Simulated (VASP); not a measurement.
# CrB2: how cutoff and mesh change the relaxed cell

Aim: test the relaxed volume of CrB2 against cutoff and mesh. The starting structure is a measured crystal structure from the Crystallography Open Database. The first relaxation on each setting starts from this cell expanded by 3 % in volume.

Method: Kohn-Sham DFT with plane waves and PAW; PBEsol, in VASP 6.6.1.

## 1. Starting point

Symmetry: P6/mmm, No. 191, hexagonal system. Conventional cell: a = 2.970 Å, b = 2.970 Å, c = 3.070 Å, α = 90.00°, β = 90.00°, γ = 120.00°. Cr has 12 B at 2.30 Å nearest. B has 3 B at 1.71 Å and 6 Cr at 2.30 Å nearest. Farther neighbours are not listed.

Structure file:

```
Cr B
1.0
     2.97000    0.00000    0.00000
    -1.48500    2.57210    0.00000
     0.00000    0.00000    6.14000
Cr B
2 4
Direct
  0.00000 0.00000 0.00000
  0.00000 0.00000 0.50000
  0.66667 0.33333 0.25000
  0.66667 0.33333 0.75000
  0.33333 0.66667 0.25000
  0.33333 0.66667 0.75000
```

## 2. Reference relaxation

This run starts from the cell of an earlier relaxation, which isn't shown; the restart sets up the plane waves anew.

The input, INCAR:

```
SYSTEM = CrB2
PREC = Accurate
ENCUT = 450
EDIFF = 1E-06
NELM = 100
ISMEAR = 0
SIGMA = 0.05
LREAL = .FALSE.
ALGO = Normal
GGA = PS
NBANDS = 27
ISPIN = 2
MAGMOM = 3 -3 0 0 0 0
LASPH = .TRUE.
LMAXMIX = 4
LORBIT = 11
LWAVE = .FALSE.
LCHARG = .FALSE.
KPAR = 8
IBRION = 2
NSW = 50
ISIF = 3
EDIFFG = -0.006
```

The input, POSCAR:

```
CrB2
1.0
    2.9860392126      0.0000000000      0.0000000000
   -1.4930196064      2.5859858148      0.0000000000
    0.0000000000      0.0000000000      5.7571620265
Cr B
2 4
Direct
    0.0000000000      0.0000000000      0.0000000000
    0.0000000000      0.0000000000      0.5000000000
    0.6666666667      0.3333333333      0.2500000000
    0.6666666667      0.3333333333      0.7500000000
    0.3333333333      0.6666666667      0.2500000000
    0.3333333333      0.6666666667      0.7500000000
```

The input, KPOINTS:

```
Automatic mesh
0
Gamma
12 12 6
0 0 0
```

PAW data sets: Cr_pv and B (PBE family, release 64).

Started as:

```bash
> mpirun -np 8 vasp_std
```

What it wrote:

```text
[banner, memory and clock lines left out]
running    8 mpi-ranks, on    1 nodes
 distrk:  each k-point on    1 cores,    8 groups
 distr:  one band on    1 cores,    1 groups

 POSCAR found type information on POSCAR CrB
 POSCAR found :  2 types and       6 ions
|                                                                             |
|           W    W    AA    RRRRR   N    N  II  N    N   GGGG   !!!           |
|           W    W   A  A   R    R  NN   N  II  NN   N  G    G  !!!           |
|           W    W  A    A  R    R  N N  N  II  N N  N  G       !!!           |
|           W WW W  AAAAAA  RRRRR   N  N N  II  N  N N  G  GGG   !            |
|           WW  WW  A    A  R   R   N   NN  II  N   NN  G    G                |
|           W    W  A    A  R    R  N    N  II  N    N   GGGG   !!!           |
|                                                                             |
|     For optimal performance we recommend to set                             |
|       NCORE = 2 up to number-of-cores-per-socket                            |
|     NCORE specifies how many cores store one orbital (NPAR=cpu/NCORE).      |
|     This setting can greatly improve the performance of VASP for DFT.       |
|     The default, NCORE=1 might be grossly inefficient on modern             |
|     multi-core architectures or massively parallel machines. Do your        |
|     Unfortunately you need to use the default for GW and RPA                |
|     calculations (for HF NCORE is supported but not extensively tested      |
|     yet).                                                                   |
|                                                                             |

|                                                                             |
|               ----> ADVICE to this user running VASP <----                  |
|                                                                             |
|     You enforced a specific xc type in the INCAR file but a different       |
|     [... a line on the potential file left out ...]
|     I HOPE YOU KNOW WHAT YOU ARE DOING!                                     |
|                                                                             |

 LDA part: xc-table for (Slater+PW92), standard interpolation
 POSCAR, INCAR and KPOINTS ok, starting setup
 FFT: planning ... GRIDC
 FFT: planning ... GRID_SOFT
 FFT: planning ... GRID
 WAVECAR not read
 entering main loop
       N       E                     dE             d eps       ncg     rms          rms(c)
DAV:   1     0.322626276704E+03    0.32263E+03   -0.17263E+04  8240   0.133E+03
DAV:   2    -0.405922512258E+02   -0.36322E+03   -0.34935E+03  8253   0.413E+02
DAV:   3    -0.607562912391E+02   -0.20164E+02   -0.19675E+02  9889   0.102E+02
DAV:   4    -0.612225373312E+02   -0.46625E+00   -0.46015E+00  9816   0.139E+01
DAV:   5    -0.612346881704E+02   -0.12151E-01   -0.12136E-01 10861   0.217E+00    0.386E+01
DAV:   6    -0.568169246430E+02    0.44178E+01   -0.12468E+02  9805   0.949E+01    0.249E+01
DAV:   7    -0.512313989977E+02    0.55855E+01   -0.49898E+01  9035   0.695E+01    0.906E+00
DAV:   8    -0.509325115672E+02    0.29889E+00   -0.23901E+00  9206   0.117E+01    0.265E+00
DAV:   9    -0.509227780426E+02    0.97335E-02   -0.18167E-01 10513   0.283E+00    0.135E+00
DAV:  10    -0.509286994057E+02   -0.59214E-02   -0.28643E-02 10937   0.103E+00    0.758E-01
DAV:  11    -0.509307353456E+02   -0.20359E-02   -0.77228E-03 11395   0.480E-01    0.475E-01
DAV:  12    -0.509322907219E+02   -0.15554E-02   -0.10263E-02 11065   0.540E-01    0.273E-01
DAV:  13    -0.509330755993E+02   -0.78488E-03   -0.42977E-03 11663   0.302E-01    0.131E-01
DAV:  14    -0.509332856400E+02   -0.21004E-03   -0.22055E-03 11386   0.205E-01    0.553E-02
DAV:  15    -0.509333002007E+02   -0.14561E-04   -0.20911E-04 10111   0.666E-02    0.184E-02
DAV:  16    -0.509333000983E+02    0.10236E-06   -0.15077E-05  9689   0.190E-02    0.934E-03
DAV:  17    -0.509333001801E+02   -0.81806E-07   -0.19013E-06  6401   0.110E-02
   1 F= -.50933300E+02 E0= -.50930656E+02  d E =-.509333E+02  mag=     0.0000
 curvature:   0.00 expect dE= 0.000E+00 dE for cont linesearch  0.000E+00
 trial: gam= 0.00000 g(F)=  0.151E-49 g(S)=  0.738E-04 ort = 0.000E+00 (trialstep = 0.100E+01)
 search vector abs. value=  0.738E-04
 bond charge predicted
       N       E                     dE             d eps       ncg     rms          rms(c)
DAV:   1    -0.509336044717E+02   -0.30437E-03   -0.74150E-03  8755   0.786E-01    0.161E-01
DAV:   2    -0.509334615252E+02    0.14295E-03   -0.16111E-03  9242   0.428E-01    0.947E-02
DAV:   3    -0.509333598739E+02    0.10165E-03   -0.36231E-04  9282   0.204E-01    0.399E-02
DAV:   4    -0.509333484988E+02    0.11375E-04   -0.46616E-05  9945   0.442E-02    0.161E-02
DAV:   5    -0.509333474116E+02    0.10871E-05   -0.35300E-06  8913   0.181E-02    0.727E-03
DAV:   6    -0.509333472620E+02    0.14960E-06   -0.56794E-07  5352   0.570E-03
   2 F= -.50933347E+02 E0= -.50930700E+02  d E =-.470819E-04  mag=    -0.0000
 trial-energy change:   -0.000047  1 .order   -0.000044   -0.000074   -0.000014
 step:   1.2393(harm=  1.2393)  dis= 0.00000  next Energy=   -50.933346 (dE=-0.457E-04)
 reached required accuracy - stopping structural energy minimisation
```

It took 18 s on 8 MPI ranks of Intel Xeon 6975P-C (Granite Rapids), shared host; peak memory 2.1 GiB; 2.1 min of CPU time.

Lines that name or quote the potential files are left out of all logs, and their timing lines are given in words.

From OUTCAR (step 2):

```text
ion  position               nearest neighbor table
   1  0.000  0.000  0.000-   3 2.25   4 2.25   5 2.25   6 2.25   3 2.25   4 2.25   5 2.25   6 2.25
                             3 2.25   4 2.25   5 2.25   6 2.25   2 2.88   2 2.88
   2  0.000  0.000  0.500-   3 2.25   4 2.25   5 2.25   6 2.25   3 2.25   4 2.25   5 2.25   6 2.25
                             3 2.25   4 2.25   5 2.25   6 2.25   1 2.88   1 2.88
   3  0.667  0.333  0.250-   5 1.72   5 1.72   5 1.72   1 2.25   2 2.25   1 2.25   2 2.25   1 2.25
                             2 2.25
   4  0.667  0.333  0.750-   6 1.72   6 1.72   6 1.72   1 2.25   2 2.25   1 2.25   2 2.25   1 2.25
                             2 2.25
   5  0.333  0.667  0.250-   3 1.72   3 1.72   3 1.72   1 2.25   2 2.25   2 2.25   1 2.25   2 2.25
                             1 2.25
   6  0.333  0.667  0.750-   4 1.72   4 1.72   4 1.72   1 2.25   2 2.25   2 2.25   1 2.25   2 2.25
                             1 2.25

  LATTYP: Found a hexagonal cell.
 ALAT       =     2.9860392126
 C/A-ratio  =     1.9280262638

 Subroutine GETGRP returns: Found 24 space group operations
 (whereof 24 operations were pure point group operations)

The static configuration has the point symmetry D_6h.

 Found     76 irreducible k-points:

   k-points           NKPTS =     76   k-points in BZ     NKDIM =     76   number of bands    NBANDS=     27

   dimension x,y,z NGX =    24 NGY =   24 NGZ =   40
   dimension x,y,z NGXF=    48 NGYF=   48 NGZF=   80

   ENCUT  =  450.0 eV  33.07 Ry    5.75 a.u.   5.16  5.16  9.96*2*pi/ulx,y,z

   NELECT =      36.0000    total number of electrons

 k-points in reciprocal lattice and weights: Automatic mesh
   0.00000000  0.00000000  0.00000000       0.001
   0.08333333  0.00000000  0.00000000       0.007
   0.16666667  0.00000000  0.00000000       0.007
   0.25000000  0.00000000  0.00000000       0.007
   0.33333333  0.00000000  0.00000000       0.007
   0.41666667  0.00000000  0.00000000       0.007
   0.50000000  0.00000000  0.00000000       0.003
   0.08333333  0.08333333  0.00000000       0.007
   0.16666667  0.08333333  0.00000000       0.014
[...]
0.33333333  0.25000000  0.50000000       0.014
   0.33333333  0.33333333  0.50000000       0.002

 average (electrostatic) potential at core
       1 -65.7273       2 -65.7273       3 -22.0940       4 -22.0940       5 -22.0940
       6 -22.0940

 E-fermi :  11.0889

 spin component 1
 k-point     1 :       0.0000    0.0000    0.0000
  band No.  band energies     occupation
    ...
     17       9.7564      1.00000
     18       9.8252      1.00000
     19       9.8252      1.00000
     20      11.0198      0.97475
     21      11.0198      0.97475
     22      11.8137      0.00000
     23      14.0254      0.00000
     24      14.0254      0.00000
     25      15.7598      0.00000
     26      15.7598      0.00000
    ...

 k-point     2 :       0.0833    0.0000    0.0000
  band No.  band energies     occupation
    ...
     15       8.8596      1.00000
     16       9.4974      1.00000
     17       9.8486      1.00000
     18      10.4785      1.00000
     19      10.5449      1.00000
     20      11.0921      0.46350
     21      11.4755      0.00000
     22      11.8280      0.00000
     23      13.3172      0.00000
     24      13.3696      0.00000
    ...

 k-point     3 :       0.1667    0.0000    0.0000
  band No.  band energies     occupation
    ...
     14       7.6209      1.00000
     15       8.3533      1.00000
     16       8.8798      1.00000
     17      10.1055      1.00000
     18      10.8071      1.00000
     19      11.3905      0.00000
     20      11.8284      0.00000
     21      11.9471      0.00000
     22      12.3939      0.00000
     23      12.4270      0.00000
    ...

 k-point     4 :       0.2500    0.0000    0.0000
  band No.  band energies     occupation
    ...
     14       7.5797      1.00000
     15       7.9265      1.00000
     16       8.1781      1.00000
     17      10.4571      1.00000
     18      10.7439      1.00000
     19      11.5800      0.00000
     20      12.0624      0.00000
     21      12.1596      0.00000
     22      12.2448      0.00000
     23      12.9726      0.00000
    ...

 k-point     5 :       0.3333    0.0000    0.0000
  band No.  band energies     occupation
    ...
     14       7.2938      1.00000
     15       7.6311      1.00000
     16       7.6400      1.00000
     17      10.6625      1.00000
     18      10.7671      1.00000
     19      11.3873      0.00000
     20      11.9405      0.00000
     21      12.2547      0.00000
     22      13.0361      0.00000
     23      13.7404      0.00000
    ...

 k-point     6 :       0.4167    0.0000    0.0000
  band No.  band energies     occupation
    ...
     14       6.7564      1.00000
     15       7.3773      1.00000
     16       7.4635      1.00000
     17      10.6015      1.00000
     18      10.9268      1.00000
     19      11.3512      0.00000
     20      12.0765      0.00000
     21      12.3979      0.00000
     22      13.7294      0.00000
     23      14.1904      0.00000
    ...

  Total        0.0174158      0.0174158     -0.0163628     -0.0000000      0.0000000      0.0000000
  in kB        0.6280800      0.6280800     -0.5901055     -0.0000000      0.0000000      0.0000000
  external PRESSURE =       0.2220182 kB  Pullay stress =       0.0000000 kB

  energy-cutoff  :      450.00
  volume of cell :       44.43
      direct lattice vectors                 reciprocal lattice vectors
     2.986184978 -0.000000000  0.000000000     0.334875437  0.193340424 -0.000000000
    -1.493092489  2.586112052 -0.000000000     0.000000000  0.386680848 -0.000000000
     0.000000000  0.000000000  5.752744391     0.000000000  0.000000000  0.173830077

 POSITION                                       TOTAL-FORCE (eV/Angst)
 -----------------------------------------------------------------------------------
      1.49309      2.58611     -0.00000        -0.000000      0.000000     -0.000000
      1.49309      2.58611      2.87637        -0.000000      0.000000      0.000000
      1.49309      0.86204      1.43819         0.000000     -0.000000     -0.000000
      1.49309      0.86204      4.31456         0.000000     -0.000000     -0.000000
     -0.00000      1.72407      1.43819        -0.000000      0.000000     -0.000000
     -0.00000      1.72407      4.31456        -0.000000     -0.000000     -0.000000
 -----------------------------------------------------------------------------------
    total drift:                                0.000000     -0.000000     -0.000000

  FREE ENERGIE OF THE ION-ELECTRON SYSTEM (eV)
  ---------------------------------------------------
  free  energy   TOTEN  =       -50.9333472620 eV

  energy  without entropy=      -50.9280536983  energy(sigma->0) =      -50.93070048

 reached required accuracy - stopping structural energy minimisation

 total charge
# of ion       s       p       d       tot
------------------------------------------
    1        0.293   6.397   4.471  11.161
    2        0.293   6.397   4.471  11.161
    3        0.684   1.353   0.000   2.037
    4        0.684   1.353   0.000   2.037
    5        0.684   1.353   0.000   2.037
    6        0.684   1.353   0.000   2.037
--------------------------------------------------
tot          3.322  18.206   8.942  30.470

 magnetization (x)
# of ion       s       p       d       tot
------------------------------------------
    1        0.008   0.009   1.147   1.164
    2       -0.008  -0.009  -1.147  -1.164
    3        0.000   0.000   0.000   0.000
    4        0.000   0.000   0.000   0.000
    5        0.000   0.000   0.000   0.000
    6        0.000   0.000   0.000   0.000
--------------------------------------------------
tot          0.000   0.000   0.000   0.000

[... 1 further part left out ...]
```

CONTCAR:

```
CrB2
   1.00000000000000
     2.9861849784461079   -0.0000000000000056    0.0000000000000000
    -1.4930924893230637    2.5861120517257348   -0.0000000000000000
     0.0000000000000000    0.0000000000000000    5.7527443908067015
  Cr              B
     2     4
Direct
     1.0000000000000000    1.0000000000000000    0.0000000000000000
     1.0000000000000000    1.0000000000000000    0.5000000000000000
     0.6666666667000030    0.3333333332999970    0.2500000000000000
     0.6666666667000030    0.3333333332999970    0.7500000000000000
     0.3333333332999970    0.6666666667000030    0.2500000000000000
     0.3333333332999970    0.6666666667000030    0.7500000000000000
```

The PAW data sets were made with PBE, which is usual practice but a small mismatch for other functionals. The run keeps the 24 symmetry operations of its start, so it cannot find a distortion of lower symmetry.

The reference relaxation ends at 7.404 Å³ an atom.

## 3. Relaxation with a cutoff of 320 eV

Against step 2 the input has ENCUT = 320. This run starts from the cell of an earlier relaxation, which isn't shown; the restart sets up the plane waves anew.

Changes to INCAR since step 2:

```diff
@@ -2,3 +2,3 @@
 PREC = Accurate
-ENCUT = 450
+ENCUT = 320
 EDIFF = 1E-06
```

Changes to POSCAR since step 2:

```diff
@@ -2,5 +2,5 @@
 1.0
-    2.9860392126      0.0000000000      0.0000000000
-   -1.4930196064      2.5859858148      0.0000000000
-    0.0000000000      0.0000000000      5.7571620265
+    2.9830822739      0.0000000000      0.0000000000
+   -1.4915411370      2.5834250308      0.0000000000
+    0.0000000000      0.0000000000      5.7509537532
 Cr B
```

KPOINTS is that of step 2.

Started as:

```bash
> mpirun -np 8 vasp_std
```

What it wrote:

```text
[banner, memory and clock lines left out]
running    8 mpi-ranks, on    1 nodes
[...]
[... a notice as in an earlier step ...]

 [... a notice as in an earlier step ...]

 LDA part: xc-table for (Slater+PW92), standard interpolation
 POSCAR, INCAR and KPOINTS ok, starting setup
[...]
entering main loop
       N       E                     dE             d eps       ncg     rms          rms(c)
DAV:   1     0.260040222141E+03    0.26004E+03   -0.14142E+04  8576   0.105E+03
DAV:   2    -0.447230048045E+02   -0.30476E+03   -0.29379E+03  8345   0.359E+02
DAV:   3    -0.608701488288E+02   -0.16147E+02   -0.15791E+02 10016   0.881E+01
DAV:   4    -0.612025029552E+02   -0.33235E+00   -0.33060E+00  9989   0.113E+01
[...]
DAV:  15    -0.509204850132E+02   -0.21388E-04   -0.28761E-04 10402   0.731E-02    0.213E-02
DAV:  16    -0.509204848016E+02    0.21160E-06   -0.36705E-05 10090   0.263E-02    0.103E-02
DAV:  17    -0.509204840781E+02    0.72349E-06   -0.31101E-06  7757   0.138E-02
   1 F= -.50920484E+02 E0= -.50917796E+02  d E =-.509205E+02  mag=     0.0000
[...]
N       E                     dE             d eps       ncg     rms          rms(c)
DAV:   1    -0.509209371158E+02   -0.45231E-03   -0.99922E-03  8810   0.965E-01    0.203E-01
DAV:   2    -0.509207417877E+02    0.19533E-03   -0.29425E-03  9213   0.578E-01    0.127E-01
DAV:   3    -0.509205566885E+02    0.18510E-03   -0.64204E-04  9283   0.272E-01    0.452E-02
DAV:   4    -0.509205407324E+02    0.15956E-04   -0.63741E-05  9757   0.462E-02    0.201E-02
DAV:   5    -0.509205395538E+02    0.11787E-05   -0.61804E-06 10218   0.245E-02    0.809E-03
DAV:   6    -0.509205392254E+02    0.32834E-06   -0.77090E-07  5415   0.591E-03
   2 F= -.50920539E+02 E0= -.50917844E+02  d E =-.551473E-04  mag=     0.0000
 trial-energy change:   -0.000055  1 .order   -0.000048   -0.000090   -0.000006
 step:   1.0494(harm=  1.0751)  dis= 0.00000  next Energy=   -50.920539 (dE=-0.553E-04)
 reached required accuracy - stopping structural energy minimisation
```

The job ended after 16 s (8 MPI ranks; peak memory 1.5 GiB; 2 min of CPU time).

From OUTCAR (step 3):

```text
  Total        0.0285681      0.0285681     -0.0080648     -0.0000000      0.0000000     -0.0000000
  in kB        1.0336399      1.0336399     -0.2917986     -0.0000000      0.0000000     -0.0000000
  external PRESSURE =       0.5918271 kB  Pullay stress =       0.0000000 kB

 POSITION                                       TOTAL-FORCE (eV/Angst)
 -----------------------------------------------------------------------------------
     -1.49153      2.58340      0.00000        -0.000000      0.000000      0.000000
     -1.49153      2.58340      2.87303        -0.000000      0.000000     -0.000000
      1.49153      0.86113      1.43651        -0.000000     -0.000000     -0.000000
      1.49153      0.86113      4.30954         0.000000     -0.000000      0.000000
     -0.00000      1.72227      1.43651         0.000000      0.000000     -0.000000
     -0.00000      1.72227      4.30954        -0.000000      0.000000      0.000000
 -----------------------------------------------------------------------------------
    total drift:                               -0.000000      0.000000      0.000000

  FREE ENERGIE OF THE ION-ELECTRON SYSTEM (eV)
  ---------------------------------------------------
  free  energy   TOTEN  =       -50.9205392254 eV

  energy  without entropy=      -50.9151491830  energy(sigma->0) =      -50.91784420

 magnetization (x)
# of ion       s       p       d       tot
------------------------------------------
    1        0.008   0.009   1.126   1.142
    2       -0.008  -0.009  -1.126  -1.142
    3        0.000   0.000   0.000   0.000
    4        0.000   0.000   0.000   0.000
    5        0.000   0.000   0.000   0.000
    6        0.000   0.000   0.000   0.000
--------------------------------------------------
tot          0.000   0.000  -0.000  -0.000

[... 2 parts as in an earlier step ...]

[... 2 further parts left out ...]
[key lines of the parts left out:]
E-fermi :  11.1475
```

With a cutoff of 320 eV the cell ends at 7.380 Å³ an atom, -0.33 % from the reference.

[end of part 1 of 2]

[Lines on the potential files, build, host, timing and source positions are cut from VASP's logs without a mark.]

[Logs are printed without paths, hosts, clocks, repeated set-up lines and the standing remarks that a program may print on its own settings, such as how far it seeks lower states.]

[Hosts, paths, dates, database ids (printed as entryN), source tags and the programs' standing remarks are cut or masked in the printed files.]
